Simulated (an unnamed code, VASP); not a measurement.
**Cr2CdSe4: VASP beside the unnamed code**

One calculation is typed for both programs; each brings its own data sets and cutoff. How far apart do they land? The cell is taken from a series of VASP runs on this material, whose earlier steps may have relaxed, scaled or displaced it; both programs get it as it stands.

Method: plane waves, with VASP 6.6.1 beside it; single point at PBE, DFT+U, in the unnamed code.

In doubt: warnings of the run leave room for a lower electronic state, so energies may not be the lowest and differences between runs may mislead.

### 1. Set-up

Symmetry: Fd-3m, No. 227, cubic system. Conventional cell: a = 10.740 Å, b = 10.740 Å, c = 10.740 Å, α = 90.00°, β = 90.00°, γ = 90.00°. Cr has 6 Se at 2.54 Å nearest. Nearest to Cd lie 4 Se at 2.59 Å. Se has 3 Cr at 2.54 Å and 1 Cd at 2.59 Å nearest. Farther neighbours and most contacts between anions are not listed.

Structure file:

```
Cr Cd Se
1.0
     0.00000    5.37000    5.37000
     5.37000    0.00000    5.37000
     5.37000    5.37000    0.00000
Cr Cd Se
4 2 8
Direct
  0.62500 0.62500 0.62500
  0.12500 0.62500 0.62500
  0.62500 0.62500 0.12500
  0.62500 0.12500 0.62500
  0.00000 0.00000 0.00000
  0.25000 0.25000 0.25000
  0.38940 0.38940 0.38940
  0.41820 0.86060 0.86060
  0.38940 0.38940 0.83180
  0.86060 0.41820 0.86060
  0.83180 0.38940 0.38940
  0.86060 0.86060 0.86060
  0.38940 0.83180 0.38940
  0.86060 0.86060 0.41820
```

### 2. VASP: single point, PBE, DFT+U

A single point gives forces, pressure and levels at one fixed geometry, so differences don't come from the geometry; what else differs is listed under the comparison.

Lines of VASP's logs that name or quote its potential files are left out.

File INCAR:

```
SYSTEM = Cr2CdSe4
PREC = Normal
ENCUT = 350
EDIFF = 1E-06
NELM = 150
ISMEAR = -1
SIGMA = 0.1
LREAL = .FALSE.
ALGO = Normal
GGA = PE
NBANDS = 77
ISPIN = 2
MAGMOM = 3 3 3 -3 0 0 0 0 0 0 0 0 0 0
LDAU = .TRUE.
LDAUTYPE = 2
LDAUL = 2 -1 -1
LDAUU = 3.5 0 0
LDAUJ = 0 0 0
LDAUPRINT = 1
LASPH = .TRUE.
LMAXMIX = 4
LORBIT = 11
LWAVE = .FALSE.
LCHARG = .FALSE.
KPAR = 4
AMIX = 0.2
BMIX = 1E-04
AMIX_MAG = 0.8
BMIX_MAG = 1E-04
```

File POSCAR:

```
Cr2CdSe4
1.0
    0.0000000000      5.3700000000      5.3700000000
    5.3700000000      0.0000000000      5.3700000000
    5.3700000000      5.3700000000      0.0000000000
Cr Cd Se
4 2 8
Direct
    0.6250000000      0.6250000000      0.6250000000
    0.1250000000      0.6250000000      0.6250000000
    0.6250000000      0.6250000000      0.1250000000
    0.6250000000      0.1250000000      0.6250000000
    0.0000000000      0.0000000000      0.0000000000
    0.2500000000      0.2500000000      0.2500000000
    0.3894000000      0.3894000000      0.3894000000
    0.4182000000      0.8606000000      0.8606000000
    0.3894000000      0.3894000000      0.8318000000
    0.8606000000      0.4182000000      0.8606000000
    0.8318000000      0.3894000000      0.3894000000
    0.8606000000      0.8606000000      0.8606000000
    0.3894000000      0.8318000000      0.3894000000
    0.8606000000      0.8606000000      0.4182000000
```

File KPOINTS:

```
Automatic mesh
0
Gamma
6 6 6
0 0 0
```

PAW data sets: Cr_pv, Cd and Se (PBE family, release 64).

Started as:

```
$ mpirun -np 4 vasp_std
```

Numbers of over 12 decimals in the logs are rounded to 6 here.

The log of the run:

```text
[banner, memory and clock lines left out]
running    4 mpi-ranks, on    1 nodes
 distrk:  each k-point on    1 cores,    4 groups
 distr:  one band on    1 cores,    1 groups

 POSCAR found type information on POSCAR CrCdSe
 POSCAR found :  3 types and      14 ions
 LDA part: xc-table for (Slater+PW92), standard interpolation
 POSCAR, INCAR and KPOINTS ok, starting setup
 FFT: planning ... GRIDC
 FFT: planning ... GRID_SOFT
 FFT: planning ... GRID
 WAVECAR not read
 entering main loop
       N       E                     dE             d eps       ncg     rms          rms(c)
DAV:   1     0.953996838590E+03    0.95400E+03   -0.49569E+04 11480   0.111E+03
DAV:   2     0.240759956718E+02   -0.92992E+03   -0.88606E+03 10640   0.340E+02
DAV:   3    -0.654694025088E+02   -0.89545E+02   -0.86984E+02 12142   0.103E+02
DAV:   4    -0.682691011753E+02   -0.27997E+01   -0.27863E+01 11704   0.167E+01
DAV:   5    -0.683244234238E+02   -0.55322E-01   -0.55281E-01 12906   0.248E+00    0.255E+01
DAV:   6    -0.663371537723E+02    0.19873E+01   -0.30215E+01 12180   0.270E+01    0.154E+01
DAV:   7    -0.666743901515E+02   -0.33724E+00   -0.39423E+00 11374   0.921E+00    0.125E+01
DAV:   8    -0.667425031179E+02   -0.68113E-01   -0.12639E+00 11785   0.577E+00    0.842E+00
DAV:   9    -0.668490441062E+02   -0.10654E+00   -0.38913E-01 11373   0.358E+00    0.311E+00
DAV:  10    -0.668622625426E+02   -0.13218E-01   -0.37397E-02 11512   0.129E+00    0.120E+00
DAV:  11    -0.668693638699E+02   -0.71013E-02   -0.15182E-02 11604   0.925E-01    0.494E-01
DAV:  12    -0.668699153077E+02   -0.55144E-03   -0.44779E-03 11678   0.285E-01    0.288E-01
DAV:  13    -0.668702191146E+02   -0.30381E-03   -0.21608E-03 11438   0.166E-01    0.140E-01
DAV:  14    -0.668704339649E+02   -0.21485E-03   -0.33148E-04 11739   0.116E-01    0.897E-02
DAV:  15    -0.668705263780E+02   -0.92413E-04   -0.10516E-04 12256   0.513E-02    0.419E-02
DAV:  16    -0.668705427892E+02   -0.16411E-04   -0.19085E-05 13795   0.187E-02    0.177E-02
DAV:  17    -0.668705453864E+02   -0.25972E-05   -0.62476E-06 11344   0.107E-02    0.951E-03
DAV:  18    -0.668705454464E+02   -0.59934E-07   -0.12024E-06  7864   0.553E-03
   1 F= -.66870545E+02 E0= -.66867312E+02  d E =-.646729E-02  mag=     6.0014
```

From OUTCAR (step 2):

```text
ion  position               nearest neighbor table
   1  0.625  0.625  0.625-   8 2.54   9 2.54  10 2.54  11 2.54  13 2.54  14 2.54
   2  0.125  0.625  0.625-   7 2.54  12 2.54  10 2.54   9 2.54  13 2.54  14 2.54
   3  0.625  0.625  0.125-   7 2.54  12 2.54  10 2.54  11 2.54   8 2.54  13 2.54
   4  0.625  0.125  0.625-   7 2.54  12 2.54   9 2.54  11 2.54   8 2.54  14 2.54
   5  0.000  0.000  0.000-   8 2.59  10 2.59  14 2.59  12 2.59
   6  0.250  0.250  0.250-   9 2.59  11 2.59  13 2.59   7 2.59
   7  0.389  0.389  0.389-   2 2.54   3 2.54   4 2.54   6 2.59
   8  0.418  0.861  0.861-   1 2.54   3 2.54   4 2.54   5 2.59
   9  0.389  0.389  0.832-   1 2.54   2 2.54   4 2.54   6 2.59
  10  0.861  0.418  0.861-   1 2.54   2 2.54   3 2.54   5 2.59
  11  0.832  0.389  0.389-   1 2.54   3 2.54   4 2.54   6 2.59
  12  0.861  0.861  0.861-   2 2.54   3 2.54   4 2.54   5 2.59
  13  0.389  0.832  0.389-   1 2.54   2 2.54   3 2.54   6 2.59
  14  0.861  0.861  0.418-   1 2.54   2 2.54   4 2.54   5 2.59

  LATTYP: Found a face centered cubic cell.
 ALAT       =    10.7400000000

 Subroutine GETGRP returns: Found 48 space group operations
 (whereof 24 operations were pure point group operations)

The static configuration has the point symmetry T_d .
 The point group associated with its full space group is O_h .

 Found     32 irreducible k-points:

   k-points           NKPTS =     32   k-points in BZ     NKDIM =     32   number of bands    NBANDS=     77

   dimension x,y,z NGX =    36 NGY =   36 NGZ =   36
   dimension x,y,z NGXF=    72 NGYF=   72 NGZF=   72

   ENCUT  =  350.0 eV  25.72 Ry    5.07 a.u.  11.58 11.58 11.58*2*pi/ulx,y,z

   NELECT =     120.0000    total number of electrons

 k-points in reciprocal lattice and weights: Automatic mesh
   0.00000000  0.00000000  0.00000000       0.005
   0.16666667  0.00000000  0.00000000       0.028
   0.00000000  0.16666667  0.00000000       0.009
   0.33333333  0.00000000  0.00000000       0.028
   0.00000000  0.33333333  0.00000000       0.009
   0.50000000  0.00000000  0.00000000       0.014
   0.00000000  0.50000000  0.00000000       0.005
   0.16666667  0.16666667  0.00000000       0.028
   0.33333333  0.16666667  0.00000000       0.028
[...]
0.33333333  0.16666667 -0.33333333       0.028
  -0.33333333  0.50000000  0.16666667       0.056

atom =   1  type =  1  l = 2

 onsite density matrix

spin component  1

  0.9103 -0.0031 -0.0015 -0.0029 -0.0013
 -0.0031  0.9103 -0.0004 -0.0029 -0.0019
 -0.0015 -0.0004  0.4326  0.0001 -0.0089
 -0.0029 -0.0029  0.0001  0.9142  0.0002
 -0.0013 -0.0019 -0.0089  0.0002  0.4223

spin component  2

  0.0264  0.0007 -0.0032  0.0009 -0.0003
  0.0007  0.0264  0.0013  0.0009 -0.0030
 -0.0032  0.0013  0.1848  0.0019  0.0040
  0.0009  0.0009  0.0019  0.0232  0.0033
 -0.0003 -0.0030  0.0040  0.0033  0.1895

 occupancies and eigenvectors

  o =  0.0227  v =  0.0000  0.0000  0.0000  0.0000  0.0000  0.2082  0.2082  0.0131 -0.9553  0.0228      0.0000  0.0000  0.0000  0.0000  0.0000  0.0000  0.0000  0.0000  0.0000  0.0000
  o =  0.0256  v =  0.0000  0.0000  0.0000  0.0000  0.0000 -0.7069  0.7069 -0.0206  0.0000  0.0119      0.0000  0.0000  0.0000  0.0000  0.0000  0.0000  0.0000  0.0000  0.0000  0.0000
  o =  0.0275  v =  0.0000  0.0000  0.0000  0.0000  0.0000  0.6757  0.6757  0.0045  0.2947  0.0077      0.0000  0.0000  0.0000  0.0000  0.0000  0.0000  0.0000  0.0000  0.0000  0.0000
  o =  0.1826  v =  0.0000  0.0000  0.0000  0.0000  0.0000  0.0168 -0.0168 -0.8658  0.0000  0.4999      0.0000  0.0000  0.0000  0.0000  0.0000  0.0000  0.0000  0.0000  0.0000  0.0000
  o =  0.1919  v =  0.0000  0.0000  0.0000  0.0000  0.0000 -0.0115 -0.0115  0.4998  0.0225  0.8657      0.0000  0.0000  0.0000  0.0000  0.0000  0.0000  0.0000  0.0000  0.0000  0.0000
  o =  0.4171  v =  0.0038  0.0038  0.5000 -0.0004  0.8660  0.0000  0.0000  0.0000  0.0000  0.0000      0.0000  0.0000  0.0000  0.0000  0.0000  0.0000  0.0000  0.0000  0.0000  0.0000
[...]
o =  0.9175  v =  0.0000  0.0000  0.0000  0.0000  0.0000 -0.1872 -0.5946  0.0025 -0.7818  0.0108      0.0000  0.0000  0.0000  0.0000  0.0000  0.0000  0.0000  0.0000  0.0000  0.0000

 average (electrostatic) potential at core
       1 -72.6885       2 -72.6885       3 -72.6885       4 -72.7372       5 -37.7459
       6 -37.7459       7 -54.0680       8 -54.0680       9 -54.0680      10 -54.0746
      11 -54.0680      12 -54.0680      13 -54.0746      14 -54.0680

 E-fermi :   4.0800

 spin component 1
 k-point     1 :       0.0000    0.0000    0.0000
  band No.  band energies     occupation
    ...
     59       2.4416      1.00000
     60       2.4416      1.00000
     61       3.7381      0.96830
     62       3.7381      0.96830
     63       3.7414      0.96727
     64       5.2662      0.00001
     65       5.6525      0.00000
     66       5.6526      0.00000
     67       5.7661      0.00000
     68       5.7662      0.00000
    ...

 k-point     2 :       0.1667    0.0000    0.0000
  band No.  band energies     occupation
    ...
     59       2.3076      1.00000
     60       2.4527      1.00000
     61       3.1630      0.99990
     62       3.6883      0.98048
     63       3.7028      0.97752
     64       5.1783      0.00002
     65       5.4454      0.00000
     66       5.5246      0.00000
     67       5.5842      0.00000
     68       5.6622      0.00000
    ...

 k-point     3 :       0.0000    0.1667    0.0000
  band No.  band energies     occupation
    ...
     59       2.4849      1.00000
     60       2.4850      1.00000
     61       3.1974      0.99985
     62       3.6723      0.98332
     63       3.6723      0.98332
     64       4.9647      0.00014
     65       5.5567      0.00000
     66       5.5567      0.00000
     67       5.7432      0.00000
     68       5.7434      0.00000
    ...

 k-point     4 :       0.3333    0.0000    0.0000
  band No.  band energies     occupation
    ...
     59       2.4082      1.00000
     60       2.4124      1.00000
     61       2.6381      1.00000
     62       3.4865      0.99736
     63       3.5284      0.99599
     64       4.9035      0.00027
     65       5.2304      0.00001
     66       5.3764      0.00000
     67       5.4326      0.00000
     68       5.4471      0.00000
    ...

 k-point     5 :       0.0000    0.3333    0.0000
  band No.  band energies     occupation
    ...
     59       2.4065      1.00000
     60       2.6538      1.00000
     61       2.6539      1.00000
     62       3.4742      0.99767
     63       3.4742      0.99767
     64       4.7217      0.00163
     65       5.2069      0.00001
     66       5.2069      0.00001
     67       5.6581      0.00000
     68       5.8810      0.00000
    ...

 k-point     6 :       0.5000    0.0000    0.0000
  band No.  band energies     occupation
    ...
     59       2.4801      1.00000
     60       2.6511      1.00000
     61       2.9242      0.99999
     62       3.2734      0.99969
     63       3.2787      0.99967
     64       4.7819      0.00089
     65       5.2026      0.00001
     66       5.3025      0.00000
     67       5.3113      0.00000
     68       5.3576      0.00000
    ...

  Total        9.1878731      9.1878731      9.1878731      0.2112401      0.2112401     -0.2112401
  in kB       47.5305367     47.5305367     47.5305367      1.0927834      1.0927834     -1.0927834
  external PRESSURE =      47.5305367 kB  Pullay stress =       0.0000000 kB

  energy-cutoff  :      350.00
  volume of cell :      309.71
      direct lattice vectors                 reciprocal lattice vectors
     0.000000000  5.370000000  5.370000000    -0.093109870  0.093109870  0.093109870
     5.370000000  0.000000000  5.370000000     0.093109870 -0.093109870  0.093109870
     5.370000000  5.370000000  0.000000000     0.093109870  0.093109870 -0.093109870

 POSITION                                       TOTAL-FORCE (eV/Angst)
 -----------------------------------------------------------------------------------
      6.71250      6.71250      6.71250        -0.000000      0.000000     -0.000000
      6.71250      4.02750      4.02750        -0.000000      0.000000     -0.000000
      4.02750      4.02750      6.71250        -0.000000      0.000000     -0.000000
      4.02750      6.71250      4.02750        -0.000000      0.000000     -0.000000
      0.00000      0.00000      0.00000        -0.011509      0.011509     -0.011509
      2.68500      2.68500      2.68500         0.011509     -0.011509      0.011509
      4.18216      4.18216      4.18216        -0.132169     -0.136573     -0.132169
      9.24284      6.86716      6.86716         0.132169     -0.132169     -0.136573
      6.55784      6.55784      4.18216         0.136573      0.132169     -0.132169
      6.86716      9.24284      6.86716        -0.090739      0.090739     -0.090739
      4.18216      6.55784      6.55784        -0.132169      0.132169      0.136573
      9.24284      9.24284      9.24284         0.132169      0.136573      0.132169
      6.55784      4.18216      6.55784         0.090739     -0.090739      0.090739
      6.86716      6.86716      9.24284        -0.136573     -0.132169      0.132169
 -----------------------------------------------------------------------------------
    total drift:                               -0.000000      0.000000      0.000000

  FREE ENERGIE OF THE ION-ELECTRON SYSTEM (eV)
  ---------------------------------------------------
  free  energy   TOTEN  =       -66.8705454464 eV

  energy  without entropy=      -66.8640781606  energy(sigma->0) =      -66.86731180

 total charge
# of ion       s       p       d       tot
------------------------------------------
    1        0.277   6.258   4.017  10.552
    2        0.277   6.258   4.017  10.552
    3        0.277   6.258   4.017  10.552
    4        0.277   6.258   4.012  10.547
    5        0.458   0.338   9.532  10.328
    6        0.458   0.338   9.532  10.328
    7        1.445   2.434   0.032   3.910
    8        1.445   2.434   0.032   3.910
    9        1.445   2.434   0.032   3.910
   10        1.445   2.433   0.032   3.909
   11        1.445   2.434   0.032   3.910
   12        1.445   2.434   0.032   3.910
   13        1.445   2.433   0.032   3.909
   14        1.445   2.434   0.032   3.910
--------------------------------------------------
tot         13.581  45.177  35.381  94.138

 magnetization (x)
# of ion       s       p       d       tot
------------------------------------------
    1        0.038   0.037   3.131   3.206
    2        0.038   0.037   3.131   3.206
    3        0.038   0.037   3.131   3.206
    4       -0.022  -0.026  -3.084  -3.133
    5        0.002   0.002  -0.005  -0.001
    6        0.002   0.002  -0.005  -0.001
    7       -0.003  -0.054   0.003  -0.054
    8       -0.003  -0.054   0.003  -0.054
    9       -0.003  -0.054   0.003  -0.054
   10       -0.009  -0.145   0.008  -0.146
   11       -0.003  -0.054   0.003  -0.054
   12       -0.003  -0.054   0.003  -0.054
   13       -0.009  -0.145   0.008  -0.146
   14       -0.003  -0.054   0.003  -0.054
--------------------------------------------------
tot          0.061  -0.523   6.333   5.870

[... 6 further parts left out ...]
```

The run ends at a pressure of 4.75 GPa, with forces up to 0.23 eV/Å.

[end of part 1 of 2]

[Lines on the potential files, build, host, timing and source positions are cut from VASP's logs without a mark.]

[Logs are printed without paths, hosts, clocks, repeated set-up lines and the standing remarks that a program may print on its own settings, such as how far it seeks lower states.]

[Hosts, paths, dates, database ids (printed as entryN), source tags and the programs' standing remarks are cut or masked in the printed files.]
